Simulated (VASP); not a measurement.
# NaAg2 (Fd-3m) in VASP: a series of runs, part 2 of 2

VASP 6.6.1.

## (4) Relaxation of cell and atoms, PBEsol, target pressure 5 GPa, at which the enthalpy is minimised

Contents of INCAR:

```
ALGO     = Normal         # electronic algorithm
EDIFF    = 1E-6           # SCF threshold, eV
EDIFFG   = -0.02          # ionic threshold
ENCUT    = 600            # plane-wave cutoff, eV
GGA      = PS             # functional
IBRION   = 2              # ionic algorithm
ISIF     = 3              # what is computed and relaxed
ISMEAR   = -1             # smearing method
LASPH    = T              # aspherical terms in the spheres
LCHARG   = F              # write CHGCAR
LREAL    = F              # projectors in reciprocal space
LWAVE    = F              # write WAVECAR
NELM     = 60             # most SCF steps
NSW      = 80             # ionic steps
PREC     = Accurate       # precision mode
PSTRESS  = 50.0         
SIGMA    = 0.1            # smearing width, eV
```

Contents of KPOINTS:

```
k-points
0
Gamma
  5 5 5
```

Contents of POSCAR:

```
NaAg2
1.0
    0.0000000000      3.9615000000      3.9615000000
    3.9615000000      0.0000000000      3.9615000000
    3.9615000000      3.9615000000      0.0000000000
Na Ag
2 4
Direct
    0.0000000000      0.0000000000      0.0000000000
    0.2500000000      0.2500000000      0.2500000000
    0.6250000000      0.6250000000      0.6250000000
    0.1250000000      0.6250000000      0.6250000000
    0.6250000000      0.6250000000      0.1250000000
    0.6250000000      0.1250000000      0.6250000000
```

Potentials or basis: VASP PAW PBE potentials, release 64 (Na_pv, Ag).

Launch:

```bash
> cat potpaw_PBE.64/Na_pv/POTCAR potpaw_PBE.64/Ag/POTCAR > POTCAR
> mpirun -np 1 vasp_std > vasp.out
```

OUTCAR:

```text
EDIFF = 1E-6
   EDIFFG = -0.02
   ENCUT = 600
   GGA = PS
   IBRION = 2
   ISIF = 3
   ISMEAR = -1
   LASPH = T
   LREAL = F
   NELM = 60
   NSW = 80
   PREC = Accurate
   PSTRESS = 50.0

 ion  position               nearest neighbor table
   1  0.000  0.000  0.000-
   2  0.250  0.250  0.250-
   3  0.625  0.625  0.625-   4 2.80   5 2.80   6 2.80   5 2.80   6 2.80   4 2.80
   4  0.125  0.625  0.625-   3 2.80   5 2.80   6 2.80   3 2.80   5 2.80   6 2.80
   5  0.625  0.625  0.125-   3 2.80   3 2.80   4 2.80   6 2.80   6 2.80   4 2.80
   6  0.625  0.125  0.625-   3 2.80   5 2.80   3 2.80   4 2.80   5 2.80   4 2.80

  LATTYP: Found a face centered cubic cell.
 ALAT       =     7.9230000000

  Lattice vectors:

 A1 = (   0.0000000000,   3.9615000000,   3.9615000000)
 A2 = (   3.9615000000,   0.0000000000,   3.9615000000)
 A3 = (   3.9615000000,   3.9615000000,   0.0000000000)

Analysis of symmetry for initial positions (statically):
=====================================================================
 Subroutine PRICEL returns:
 Original cell was already a primitive cell.

 Routine SETGRP: Setting up the symmetry group for a
 face centered cubic supercell.

 Subroutine GETGRP returns: Found 48 space group operations
 (whereof 24 operations were pure point group operations)
 out of a pool of 48 trial point group operations.

The static configuration has the point symmetry T_d .
 The point group associated with its full space group is O_h .

Analysis of symmetry for dynamics (positions and initial velocities):
=====================================================================
 Subroutine PRICEL returns:
 Original cell was already a primitive cell.

 Routine SETGRP: Setting up the symmetry group for a
 face centered cubic supercell.

 Subroutine GETGRP returns: Found 48 space group operations
 (whereof 24 operations were pure point group operations)
 out of a pool of 48 trial point group operations.

The dynamic configuration has the point symmetry T_d .
 The point group associated with its full space group is O_h .

[... 97 lines left out ...]
   ISIF   =      3    stress and relaxation
   ISYM   =      2    0-nonsym 1-usesym 2-fastsym
   POTIM  = 0.5000    time-step for ionic-motion
   TEBEG  =    0.0;   TEEND  =   0.0 temperature during run
   PSTRESS=   50.0 pullay stress
   NELECT =      58.0000    total number of electrons
   NUPDOWN=      -1.0000    fix difference up-down
   EMIN   =  10.00;   EMAX   =-10.00  energy-range for DOS
   EFERMI =   0.00;   METHOD = LEGACY
   ISMEAR =    -1;   SIGMA  =   0.10  broadening in eV -4-tet -1-fermi 0-gaus
   EFERMI_NEDOS =   21; number of points for ismear=-14 and -15
   IALGO  =     38    algorithm
   IMIX   =      4    mixing-type and parameters
     AMIX     =   0.40;   BMIX     =  1.00
     AMIX_MAG =   1.60;   BMIX_MAG =  1.00
  volume/ion in A,a.u.               =      20.72       139.85
  Fermi-wavevector in a.u.,A,eV,Ry     =   1.269642  2.399275 21.932455  1.611990
  Thomas-Fermi vector in A             =   2.402672
   LORBIT       =      0    0 simple, 1 ext, 2 COOP (PROOUT), +10 PAW based schemes
   GGA     = PS    functional components
   LHFCALC =     F    Hartree Fock is set to
   AEXX    =    0.0000 exact exchange contribution
   IVDW    =     0    specifies the selected vdW correction
   LEPSILON=     F    determine dielectric tensor
   LRPA    =     F    only Hartree local field effects (RPA)
 conjugate gradient relaxation of ions
 non-spin polarized calculation
  energy-cutoff  :      600.00
  volume of cell :      124.34
 maximum number of plane-waves:      4161
 NGX is ok and might be reduce to    48
   NGX = 23   NGY = 23   NGZ = 23

--------------------------------------- Ionic step        1  -------------------------------------------

 number of electron      58.0000006 magnetization

 Free energy of the ion-electron system (eV)
  ---------------------------------------------------
  ext. energy  EPLUGINS =         0.00000000
  ---------------------------------------------------
  free energy    TOTEN  =       -16.45862065 eV

  energy without entropy =      -16.43188054  energy(sigma->0) =      -16.44525059

------------------------ aborting loop because EDIFF is reached ----------------------------------------

  FORCE on cell =-STRESS in cart. coord.  units (eV):
  Direction    XX          YY          ZZ          XY          YZ          ZX
  --------------------------------------------------------------------------------------
  -------------------------------------------------------------------------------------
  Total       -1.2966384     -1.2966384     -1.2966384      0.0000000      0.0000000     -0.0000000
  in kB      -16.7078465    -16.7078465    -16.7078465      0.0000000      0.0000000     -0.0000000
  external PRESSURE =     -66.7078465 kB  Pullay stress =      50.0000000 kB
[... 71 lines left out ...]
--------------------------------------- Ionic step        3  -------------------------------------------

 number of electron      58.0000013 magnetization

 Free energy of the ion-electron system (eV)
  ---------------------------------------------------
  ext. energy  EPLUGINS =         0.00000000
  ---------------------------------------------------
  free energy    TOTEN  =       -16.35957023 eV

  energy without entropy =      -16.33162633  energy(sigma->0) =      -16.34559828

 E-fermi :   6.0038     XC(G=0): -10.6654

 val. band max:        5.2838174492   @ k =   0.4000   0.2000   0.0000
 cond. band min:       6.0914376375   @ k =   0.4000   0.4000   0.0000
 fundamental gap:      0.8076201883
 Fermi energy:         6.0038136131

 k-point     1 :       0.0000    0.0000    0.0000
  band No.  band energies     occupation
      1     -18.1590      2.00000
      2     -18.1590      2.00000
      3     -18.1590      2.00000
      4     -18.1244      2.00000
      5     -18.1244      2.00000
      6     -18.1244      2.00000
[... 396 lines left out ...]
  energy  without entropy=      -16.3316263340  energy(sigma->0) =      -16.34559828

  enthalpy is  TOTEN    =       -12.8555008389 eV   P V=        3.5040693886

 reached required accuracy - stopping structural energy minimisation
```

OSZICAR:

```text
N       E                     dE             d eps       ncg     rms          rms(c)
DAV:   1     0.544757921116E+03    0.54476E+03   -0.31477E+04   680   0.205E+03
DAV:   2     0.164288820806E+02   -0.52833E+03   -0.51552E+03   712   0.494E+02
DAV:   3    -0.171113634134E+02   -0.33540E+02   -0.32871E+02   748   0.123E+02
[... 25 lines left out ...]
DAV:   4    -0.163597942642E+02    0.69493E-02   -0.10066E-02   816   0.785E-01    0.760E-02
DAV:   5    -0.163595829437E+02    0.21132E-03   -0.73722E-04   696   0.230E-01    0.262E-02
DAV:   6    -0.163595690358E+02    0.13908E-04   -0.89699E-05   896   0.924E-02    0.107E-02
DAV:   7    -0.163595707774E+02   -0.17417E-05   -0.62834E-06   684   0.179E-02    0.531E-03
DAV:   8    -0.163595702275E+02    0.54995E-06   -0.32958E-06   488   0.159E-02
   3 F= -.12855501E+02 E0= -.12841529E+02  d E =-.277208E+00
```

CONTCAR:

```text
NaAg2
   1.00000000000000
     0.0000000000000000    3.8290798820216567    3.8290798820216567
     3.8290798820216567    0.0000000000000000    3.8290798820216567
     3.8290798820216567    3.8290798820216567   -0.0000000000000000
  Na              Ag
     2     4
Direct
     0.0000000000000000    0.0000000000000000    0.0000000000000000
     0.2500000000000000    0.2500000000000000    0.2500000000000000
     0.6250000000000000    0.6250000000000000    0.6250000000000000
     0.1250000000000000    0.6250000000000000    0.6250000000000000
     0.6250000000000000    0.6250000000000000    0.1250000000000000
     0.6250000000000000    0.1250000000000000    0.6250000000000000

  0.00000000E+00  0.00000000E+00  0.00000000E+00
  0.00000000E+00  0.00000000E+00  0.00000000E+00
  0.00000000E+00  0.00000000E+00  0.00000000E+00
  0.00000000E+00  0.00000000E+00  0.00000000E+00
  0.00000000E+00  0.00000000E+00  0.00000000E+00
  0.00000000E+00  0.00000000E+00  0.00000000E+00
```

Run time: 74 s. Hardware: 1 thread of Intel Xeon 6975P-C (Granite Rapids), shared host; peak memory 0.35 GiB.

Results:

- Free energy: -16.3596 eV
- Relaxed volume: 18.71 Å³/atom
- Relaxed cell: a = 5.415 Å, b = 5.415 Å, c = 5.415 Å, α = 60.00°, β = 60.00°, γ = 60.00°
- Space group after relaxing (to 0.1 Å): Fd-3m (No. 227)
- Energy change on relaxing (the run minimises the enthalpy): +16.5 meV/atom
- Ionic steps: 3
- Pressure after relaxing: 5.0 GPa
- Band gap on the k mesh: zero (bands 29 and 30 overlap by 1.75 eV)

The path:
```tsv
step	energy change (eV)	largest force (eV/Å)	pressure (GPa)	volume (Å³)
1	0.0000	0.0000	-1.67	124.34
2	0.2071	0.0000	7.32	109.45
3	0.0991	0.0000	5.00	112.28
```

Final structure:
```
Na Ag
1.0
     0.00000    3.82908    3.82908
     3.82908    0.00000    3.82908
     3.82908    3.82908    0.00000
Na Ag
2 4
Direct
  0.00000 0.00000 0.00000
  0.25000 0.25000 0.25000
  0.62500 0.62500 0.62500
  0.12500 0.62500 0.62500
  0.62500 0.62500 0.12500
  0.62500 0.12500 0.62500
```

Levels at points of the mesh, in eV from the Fermi level:
```csv
k point,band 26,band 27,band 28,band 29,band 30,band 31
"(0.00, 0.00, 0.00)",-2.92,-2.92,0.22,0.89,0.89,0.89
```

Caveat: the cell is relaxed towards a set pressure, so the run minimises the enthalpy, not the energy; the PAW data sets were made with another functional, which shifts forces and pressure a little.

## (5) Relaxation of cell and atoms, PBEsol, target pressure 10 GPa, at which the enthalpy is minimised

Contents of INCAR:

```
PREC     = Accurate       # precision mode
ENCUT    = 600            # plane-wave cutoff, eV
EDIFF    = 1E-7           # SCF threshold, eV
ISMEAR   = -1             # smearing method
SIGMA    = 0.1            # smearing width, eV
LREAL    = F              # projectors in reciprocal space
LASPH    = T              # aspherical terms in the spheres
NELM     = 80             # most SCF steps
ALGO     = Normal         # electronic algorithm
ISIF     = 3              # what is computed and relaxed
LWAVE    = F              # write WAVECAR
LCHARG   = F              # write CHGCAR
GGA      = PS             # functional
IBRION   = 2              # ionic algorithm
NSW      = 80             # ionic steps
EDIFFG   = -0.02          # ionic threshold
PSTRESS  = 100.0
```

Contents of KPOINTS:

```
regular mesh
0
Gamma
  5 5 5
```

POSCAR is that of step 4.

Potentials or basis: VASP PAW PBE potentials, release 64 (Na_pv, Ag).

Launch:

```bash
> cat potpaw_PBE.64/Na_pv/POTCAR potpaw_PBE.64/Ag/POTCAR > POTCAR
> mpirun -np 1 vasp_std > vasp.out
```

OUTCAR:

```text
PREC = Accurate
   ENCUT = 600
   EDIFF = 1E-7
   ISMEAR = -1
   LREAL = F
   LASPH = T
   NELM = 80
   ISIF = 3
   GGA = PS
   IBRION = 2
   NSW = 80
   EDIFFG = -0.02
   PSTRESS = 100.0

 ion  position               nearest neighbor table
   1  0.000  0.000  0.000-
   2  0.250  0.250  0.250-
   3  0.625  0.625  0.625-   4 2.80   5 2.80   6 2.80   5 2.80   6 2.80   4 2.80
   4  0.125  0.625  0.625-   3 2.80   5 2.80   6 2.80   3 2.80   5 2.80   6 2.80
   5  0.625  0.625  0.125-   3 2.80   3 2.80   4 2.80   6 2.80   6 2.80   4 2.80
   6  0.625  0.125  0.625-   3 2.80   5 2.80   3 2.80   4 2.80   5 2.80   4 2.80

  LATTYP: Found a face centered cubic cell.
 ALAT       =     7.9230000000

  Lattice vectors:

 A1 = (   0.0000000000,   3.9615000000,   3.9615000000)
 A2 = (   3.9615000000,   0.0000000000,   3.9615000000)
 A3 = (   3.9615000000,   3.9615000000,   0.0000000000)

Analysis of symmetry for initial positions (statically):
=====================================================================
 Subroutine PRICEL returns:
 Original cell was already a primitive cell.

 Routine SETGRP: Setting up the symmetry group for a
 face centered cubic supercell.

[... 146 lines left out ...]
  energy-cutoff  :      600.00
  volume of cell :      124.34
 maximum number of plane-waves:      4161
 NGX is ok and might be reduce to    48
   NGX = 23   NGY = 23   NGZ = 23

--------------------------------------- Ionic step        1  -------------------------------------------

 number of electron      58.0000006 magnetization

 Free energy of the ion-electron system (eV)
  ---------------------------------------------------
  ext. energy  EPLUGINS =         0.00000000
  ---------------------------------------------------
  free energy    TOTEN  =       -16.45862032 eV

  energy without entropy =      -16.43187973  energy(sigma->0) =      -16.44525003

------------------------ aborting loop because EDIFF is reached ----------------------------------------

  FORCE on cell =-STRESS in cart. coord.  units (eV):
  Direction    XX          YY          ZZ          XY          YZ          ZX
  --------------------------------------------------------------------------------------
  -------------------------------------------------------------------------------------
  Total       -1.3011872     -1.3011872     -1.3011872      0.0000000      0.0000000      0.0000000
  in kB      -16.7664599    -16.7664599    -16.7664599      0.0000000      0.0000000      0.0000000
  external PRESSURE =    -116.7664599 kB  Pullay stress =     100.0000000 kB
[... 71 lines left out ...]
--------------------------------------- Ionic step        3  -------------------------------------------

 number of electron      57.9999995 magnetization

 Free energy of the ion-electron system (eV)
  ---------------------------------------------------
  ext. energy  EPLUGINS =         0.00000000
  ---------------------------------------------------
  free energy    TOTEN  =       -16.09884320 eV

  energy without entropy =      -16.06974980  energy(sigma->0) =      -16.08429650

 E-fermi :   6.5930     XC(G=0): -10.9361

 val. band max:        5.8044660883   @ k =   0.4000   0.2000   0.0000
 cond. band min:       6.6923524950   @ k =   0.4000   0.4000   0.0000
 fundamental gap:      0.8878864067
 Fermi energy:         6.5930057205

 k-point     1 :       0.0000    0.0000    0.0000
  band No.  band energies     occupation
      1     -17.6127      2.00000
      2     -17.6127      2.00000
      3     -17.6127      2.00000
      4     -17.5716      2.00000
      5     -17.5716      2.00000
      6     -17.5716      2.00000
[... 396 lines left out ...]
  energy  without entropy=      -16.0697498018  energy(sigma->0) =      -16.08429650

  enthalpy is  TOTEN    =        -9.4455603924 eV   P V=        6.6532828092

 reached required accuracy - stopping structural energy minimisation
```

Run time: 90 s. Hardware: 1 thread of Intel Xeon 6975P-C (Granite Rapids), shared host; peak memory 0.34 GiB.

Results:

```
Free energy                                                : -16.0988 eV
Relaxed volume                                             : 17.77 Å³/atom
Relaxed cell                                               : a = 5.322 Å, b = 5.322 Å, c = 5.322 Å, α = 60.00°, β = 60.00°, γ = 60.00°
Space group after relaxing (to 0.1 Å)                      : Fd-3m (No. 227)
Energy change on relaxing (the run minimises the enthalpy) : +60.0 meV/atom
Ionic steps                                                : 3
Pressure after relaxing                                    : 9.9 GPa
Band gap on the k mesh                                     : zero (bands 29 and 30 overlap by 1.73 eV)
```

The path:
```
step  energy change (eV)  largest force (eV/Å)  pressure (GPa)  volume (Å³)
   1              0.0000                0.0000           -1.68       124.34
   2              1.0269                0.0000           19.16        99.09
   3              0.3598                0.0000            9.94       106.60
```

Final structure:
```xyz
6
Lattice="0.0000 3.7633 3.7633 3.7633 0.0000 3.7633 3.7633 3.7633 0.0000" Properties=species:S:1:pos:R:3 pbc="T T T"
Na    0.0000    0.0000    0.0000
Na    1.8817    1.8817    1.8817
Ag    4.7042    4.7042    4.7042
Ag    4.7042    2.8225    2.8225
Ag    2.8225    2.8225    4.7042
Ag    2.8225    4.7042    2.8225
```

Caveat: the cell is relaxed towards a set pressure, so the run minimises the enthalpy, not the energy; the PAW data sets were made with another functional, which shifts forces and pressure a little.

## (6) Overview

| cell | gap on the mesh (eV) | pressure (GPa) |
| --- | --- | --- |
| relaxed | none | 0.0 |
| relaxed to 2 GPa | none | 2.0 |
| relaxed to 5 GPa | none | 5.0 |
| relaxed to 10 GPa | none | 9.9 |

Alike in all rows: task relaxation of cell and atoms; level PBEsol; potentials or basis VASP PAW PBE potentials, release 64 (Na_pv, Ag); no spin polarisation; k mesh 5 × 5 × 5; cutoff (eV) 600; smearing fermi-dirac 0.1 eV.

Caveats: the PAW data sets were made with another functional, which shifts forces and pressure a little; the cell is relaxed towards a set pressure, so the run minimises the enthalpy, not the energy (at least some runs).

Absolute energies hang on the potentials; compare differences alone.
